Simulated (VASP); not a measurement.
**MgZn3 under changes of volume**

One of the cells (15.911 Å³/atom); the others are scaled copies at fixed shape and fractional positions:

```xyz
4
Lattice="3.9926 0.0000 0.0000 0.0000 3.9926 0.0000 0.0000 0.0000 3.9926" Properties=species:S:1:pos:R:3 pbc="T T T"
Zn    0.0000    1.9963    1.9963
Zn    1.9963    0.0000    1.9963
Zn    1.9963    1.9963    0.0000
Mg    0.0000    0.0000    0.0000
```

The cell comes from a database or a generator and needn't be the stable form of this composition.

* Program: VASP 6.6.1
* Functional: PBE
* Potentials or basis: VASP PAW PBE potentials, release 64 (Zn, Mg)
* Cutoff: 520 eV
* k mesh: 7 × 7 × 7
* Occupations: fermi-dirac, width 0.05 eV
* Spin: no spin polarisation

```tsv
volume (Å³/atom)	energy over the lowest point (meV/atom)	pressure (GPa)
14.663	43.74	8.8
14.975	28.63	6.8
15.287	17.06	5.1
15.911	3.26	2.1
16.223	?	?
16.535	0.00	-0.3
```

Question: What does the run at 16.223 Å³/atom give?

Answer: Energy over the lowest point 0.44 meV/atom; pressure 0.8 GPa.

Worked out: A Birch-Murnaghan fit of order 3 (a polynomial in V^(-2/3)) to the other rows has its minimum at 16.44 Å³/atom with B0 = V·E''(V) = 60 GPa and B' = 4.2. It gives 0.44 meV/atom at 16.223 Å³/atom, against the run's 0.44, and -dE/dV = 0.8 GPa, against 0.8.

Energies are extrapolated to zero smearing.

Time and hardware: 5 timed runs behind this (PBE equation of state; inputs of 4 atoms) took 14 to 16 s of wall time each (median 15 s), on one MPI rank of Intel Xeon 6975P-C (Granite Rapids). Launch command: `mpirun -np 1 vasp_std > vasp.out`. The hosts were shared, so the times are rough.
